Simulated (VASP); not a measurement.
# HgPd (P4/mmm) in VASP: notebook, part 2 of 2

VASP 6.6.1.

## Step 3: Single point, PBEsol

Contents of POSCAR:

```
HgPd
1.0
    3.0095324387      0.0000000000      0.0000000000
    0.0000000000      3.0095324387      0.0000000000
    0.0000000000      0.0000000000      3.7422062601
Hg Pd
1 1
Direct
    0.0000000000      0.0000000000      0.0000000000
    0.5000000000      0.5000000000      0.5000000000
```

Contents of INCAR.step1:

```
SYSTEM = HgPd
PREC     = Accurate       ! precision mode
ENCUT    = 470            ! plane-wave cutoff, eV
EDIFF    = 1E-6           ! SCF threshold, eV
ISMEAR   = 0              ! smearing method
SIGMA    = 0.1            ! smearing width, eV
LREAL    = .FALSE.        ! projectors in reciprocal space
LASPH    = .TRUE.         ! aspherical terms in the spheres
NELM     = 120            ! most SCF steps
ALGO     = Normal         ! electronic algorithm
ISIF     = 2              ! what is computed and relaxed
LWAVE    = .FALSE.        ! write WAVECAR
LCHARG   = .TRUE.         ! write CHGCAR
LMAXMIX  = 4              ! l up to which the mixer works
GGA      = PS             ! functional
NBANDS   = 26             ! bands
GGA_COMPAT= .FALSE.      
NEDOS    = 2001           ! points of the DOS
LORBIT   = 11             ! projections on sites
```

Contents of KPOINTS.step1:

```
Automatic mesh
0
G
  14 14 12
  0 0 0
```

Contents of INCAR.step2:

```
SYSTEM = HgPd
PREC     = Accurate       ! precision mode
ENCUT    = 470            ! plane-wave cutoff, eV
EDIFF    = 1E-6           ! SCF threshold, eV
ISMEAR   = -5             ! smearing method
SIGMA    = 0.1            ! smearing width, eV
LREAL    = .FALSE.        ! projectors in reciprocal space
LASPH    = .TRUE.         ! aspherical terms in the spheres
NELM     = 120            ! most SCF steps
ALGO     = Normal         ! electronic algorithm
ISIF     = 2              ! what is computed and relaxed
LWAVE    = .FALSE.        ! write WAVECAR
LCHARG   = .FALSE.        ! write CHGCAR
LMAXMIX  = 4              ! l up to which the mixer works
GGA      = PS             ! functional
LORBIT   = 11             ! projections on sites
NEDOS    = 2001           ! points of the DOS
ICHARG   = 11             ! starting density
GGA_COMPAT= .FALSE.
```

Contents of KPOINTS.step2:

```
Automatic mesh
0
G
  21 21 18
  0 0 0
```

Potentials or basis: VASP PAW PBE potentials, release 64 (Hg_sv_GW, Pd_sv_GW).

On the command line:

```bash
$ cat potpaw_PBE.64/Hg_sv_GW/POTCAR potpaw_PBE.64/Pd_sv_GW/POTCAR > POTCAR
$ cp INCAR.step1 INCAR
$ cp KPOINTS.step1 KPOINTS
$ mpirun -np 1 vasp_std > vasp.out
$ cp INCAR.step2 INCAR
$ cp KPOINTS.step2 KPOINTS
$ mpirun -np 1 vasp_std > vasp.out
```

OUTCAR:

```text
SYSTEM = HgPd
   PREC = Accurate
   ENCUT = 470
   EDIFF = 1E-6
   ISMEAR = -5
   LREAL = .FALSE.
   LASPH = .TRUE.
   NELM = 120
   ISIF = 2
   GGA = PS
   LORBIT = 11
   ICHARG = 11

 ion  position               nearest neighbor table
   1  0.000  0.000  0.000-   2 2.83   2 2.83   2 2.83   2 2.83   2 2.83   2 2.83   2 2.83   2 2.83

   2  0.500  0.500  0.500-   1 2.83   1 2.83   1 2.83   1 2.83   1 2.83   1 2.83   1 2.83   1 2.83

  LATTYP: Found a simple tetragonal cell.
 ALAT       =     3.0095324387
 C/A-ratio  =     1.2434510464

  Lattice vectors:

 A1 = (   3.0095324387,   0.0000000000,   0.0000000000)
 A2 = (   0.0000000000,   3.0095324387,   0.0000000000)
 A3 = (   0.0000000000,   0.0000000000,   3.7422062601)

Analysis of symmetry for initial positions (statically):
=====================================================================
 Subroutine PRICEL returns:
 Original cell was already a primitive cell.

 Routine SETGRP: Setting up the symmetry group for a
 simple tetragonal supercell.

 Subroutine GETGRP returns: Found 16 space group operations
 (whereof 16 operations were pure point group operations)
 out of a pool of 16 trial point group operations.

The static configuration has the point symmetry D_4h.

Analysis of symmetry for dynamics (positions and initial velocities):
=====================================================================
 Subroutine PRICEL returns:
 Original cell was already a primitive cell.

 Routine SETGRP: Setting up the symmetry group for a
 simple tetragonal supercell.

 Subroutine GETGRP returns: Found 16 space group operations
 (whereof 16 operations were pure point group operations)
 out of a pool of 16 trial point group operations.

The dynamic configuration has the point symmetry D_4h.

 Subroutine INISYM returns: Found 16 space group operations
 (whereof 16 operations are pure point group operations),
 and found     1 'primitive' translations

----------------------------------------------------------------------------------------

                                     Primitive cell

  volume of cell :      33.8942

  direct lattice vectors                    reciprocal lattice vectors
     3.009532439  0.000000000  0.000000000     0.332277528  0.000000000  0.000000000
     0.000000000  3.009532439  0.000000000     0.000000000  0.332277528  0.000000000
     0.000000000  0.000000000  3.742206260     0.000000000  0.000000000  0.267222042

  length of vectors
     3.009532439  3.009532439  3.742206260     0.332277528  0.332277528  0.267222042

  position of ions in fractional coordinates (direct lattice)
     0.000000000  0.000000000  0.000000000
     0.500000000  0.500000000  0.500000000

  ion indices of the primitive-cell ions
   primitive index   ion index
                 1           1
                 2           2

----------------------------------------------------------------------------------------

 KPOINTS: Automatic mesh

Automatic generation of k-mesh.
 Grid dimensions read from file:
 generate k-points for:   21   21   18

[... 23 lines left out ...]
  0.047619  0.000000  0.000000      4.000000
  0.095238  0.000000  0.000000      4.000000
  0.142857  0.000000  0.000000      4.000000
  0.190476  0.000000  0.000000      4.000000
  0.238095  0.000000  0.000000      4.000000
[... 16 lines left out ...]
  0.142857  0.095238  0.000000      8.000000
  0.190476  0.095238  0.000000      8.000000
 [... further k-points ...]
   k-points           NKPTS =    660   k-points in BZ     NKDIM =    660   number of bands    NBANDS=     23
   number of dos      NEDOS =   2001   number of ions     NIONS =      2
   total plane-waves  NPLWV =  16128
   dimension x,y,z NGX =    24 NGY =   24 NGZ =   28
   dimension x,y,z NGXF=    48 NGYF=   48 NGZF=   56
   ions per type =               1   1
   NGX,Y,Z   is equivalent  to a cutoff of  13.26, 13.26, 12.44 a.u.
   NGXF,Y,Z  is equivalent  to a cutoff of  26.52, 26.52, 24.88 a.u.
 SYSTEM =  HgPd
   PREC   = accura    normal or accurate (medium, high low for compatibility)
   ISTART =      0    job   : 0-new  1-cont  2-samecut
   ICHARG =     11    charge: 1-file 2-atom 10-const
   ISPIN  =      1    spin polarized calculation?
   LNONCOLLINEAR =      F non collinear calculations
   LSORBIT =      F    spin-orbit coupling
   LASPH  =      T    aspherical Exc in radial PAW
   ENCUT  =  470.0 eV  34.54 Ry    5.88 a.u.   5.32  5.32  6.62*2*pi/ulx,y,z
   NELM   =    120;   NELMIN=  2; NELMDL=  0     # of ELM steps
   EDIFF  = 0.1E-05   stopping-criterion for ELM
   LREAL  =      F    real-space projection
   EDIFFG = 0.1E-04   stopping-criterion for IOM
   NSW    =      0    number of steps for IOM
   IBRION =     -1    ionic relax: 0-MD 1-quasi-New 2-CG
   NFREE  =      0    steps in history (QN), initial steepest desc. (CG)
   ISIF   =      2    stress and relaxation
   ISYM   =      2    0-nonsym 1-usesym 2-fastsym
   POTIM  = 0.5000    time-step for ionic-motion
   TEBEG  =    0.0;   TEEND  =   0.0 temperature during run
   PSTRESS=    0.0 pullay stress
   NELECT =      38.0000    total number of electrons
   NUPDOWN=      -1.0000    fix difference up-down
   EMIN   =  10.00;   EMAX   =-10.00  energy-range for DOS
   EFERMI =   0.00;   METHOD = LEGACY
   ISMEAR =    -5;   SIGMA  =   0.10  broadening in eV -4-tet -1-fermi 0-gaus
   EFERMI_NEDOS =   21; number of points for ismear=-14 and -15
   IALGO  =     38    algorithm
   IMIX   =      4    mixing-type and parameters
     AMIX     =   0.40;   BMIX     =  1.00
     AMIX_MAG =   1.60;   BMIX_MAG =  1.00
  volume/ion in A,a.u.               =      16.95       114.36
  Fermi-wavevector in a.u.,A,eV,Ry     =   1.700699  3.213855 39.353176  2.892377
  Thomas-Fermi vector in A             =   2.780786
   LORBIT       =     11    0 simple, 1 ext, 2 COOP (PROOUT), +10 PAW based schemes
   GGA     = PS    functional components
   LHFCALC =     F    Hartree Fock is set to
   AEXX    =    0.0000 exact exchange contribution
   IVDW    =     0    specifies the selected vdW correction
   LEPSILON=     F    determine dielectric tensor
   LRPA    =     F    only Hartree local field effects (RPA)
 non-spin polarized calculation
 Fermi weights with tetrahedron method with Bloechl corrections
  energy-cutoff  :      470.00
  volume of cell :       33.89
 maximum number of plane-waves:       810
 NGX is ok and might be reduce to    24

 number of electron      37.9999988 magnetization

 Free energy of the ion-electron system (eV)
  ---------------------------------------------------
  ext. energy  EPLUGINS =         0.00000000
  ---------------------------------------------------
  free energy    TOTEN  =        -5.58736942 eV

  energy without entropy =       -5.58736942  energy(sigma->0) =       -5.58736942

 E-fermi :   8.4763     XC(G=0): -13.2247

 val. band max:        8.5214204151   @ k =   0.4762   0.4762   0.0556
 cond. band min:       8.4606884704   @ k =   0.4762   0.0952   0.3889
 fundamental gap:     -0.0607319447
 Fermi energy:         8.4762654723

 k-point     1 :       0.0000    0.0000    0.0000
  band No.  band energies     occupation
      1    -106.8714      2.00000
      2     -75.6668      2.00000
      3     -55.1562      2.00000
      4     -55.1562      2.00000
      5     -55.1489      2.00000
      6     -41.4753      2.00000
[... 613 lines left out ...]
     22      16.3210      0.00000
     23      17.8960      0.00000

 [... further k-points ...]

------------------------ aborting loop because EDIFF is reached ----------------------------------------

  FORCE on cell =-STRESS in cart. coord.  units (eV):
  Direction    XX          YY          ZZ          XY          YZ          ZX
  --------------------------------------------------------------------------------------
  -------------------------------------------------------------------------------------
  Total       -0.5389703     -0.5389703     -0.5418557      0.0000000      0.0000000      0.0000000
  in kB      -25.4770771    -25.4770771    -25.6134698      0.0000000      0.0000000      0.0000000
  external PRESSURE =     -25.5225413 kB  Pullay stress =       0.0000000 kB

 VOLUME and BASIS-vectors are now :
 -----------------------------------------------------------------------------
  energy-cutoff  :      470.00
  volume of cell :       33.89
      direct lattice vectors                 reciprocal lattice vectors
     3.009532439  0.000000000  0.000000000     0.332277528  0.000000000  0.000000000
     0.000000000  3.009532439  0.000000000     0.000000000  0.332277528  0.000000000
     0.000000000  0.000000000  3.742206260     0.000000000  0.000000000  0.267222042

 POSITION                                       TOTAL-FORCE (eV/Angst)
 -----------------------------------------------------------------------------------
      0.00000      0.00000      0.00000         0.000000      0.000000      0.000000
      1.50477      1.50477      1.87110         0.000000      0.000000      0.000000
 -----------------------------------------------------------------------------------
    total drift:                                0.000000      0.000000     -0.000000

  FREE ENERGIE OF THE ION-ELECTRON SYSTEM (eV)
  ---------------------------------------------------
  free  energy   TOTEN  =        -5.5873694212 eV

  energy  without entropy=       -5.5873694212  energy(sigma->0) =       -5.58736942

 total charge

# of ion       s       p       d       f       tot
--------------------------------------------------
    1        2.520   6.511   8.855   0.019  17.906
    2        2.125   6.077   7.520   0.006  15.729
--------------------------------------------------
tot          4.645  12.588  16.375   0.026  33.634
```

It took 3 min on 1 thread of Intel Xeon 6975P-C (Granite Rapids), shared host; peak memory 0.73 GiB.

Results:

```yaml
Valence_electrons_inside_the_program's_atomic_spheres: Hg 17.91; Pd 15.73
```

Caveat: the PAW data sets were made with another functional, which shifts forces and pressure a little; spin-orbit coupling is left out, which moves the levels of the heavy elements; tetrahedron occupations give inexact forces and stress in metals.
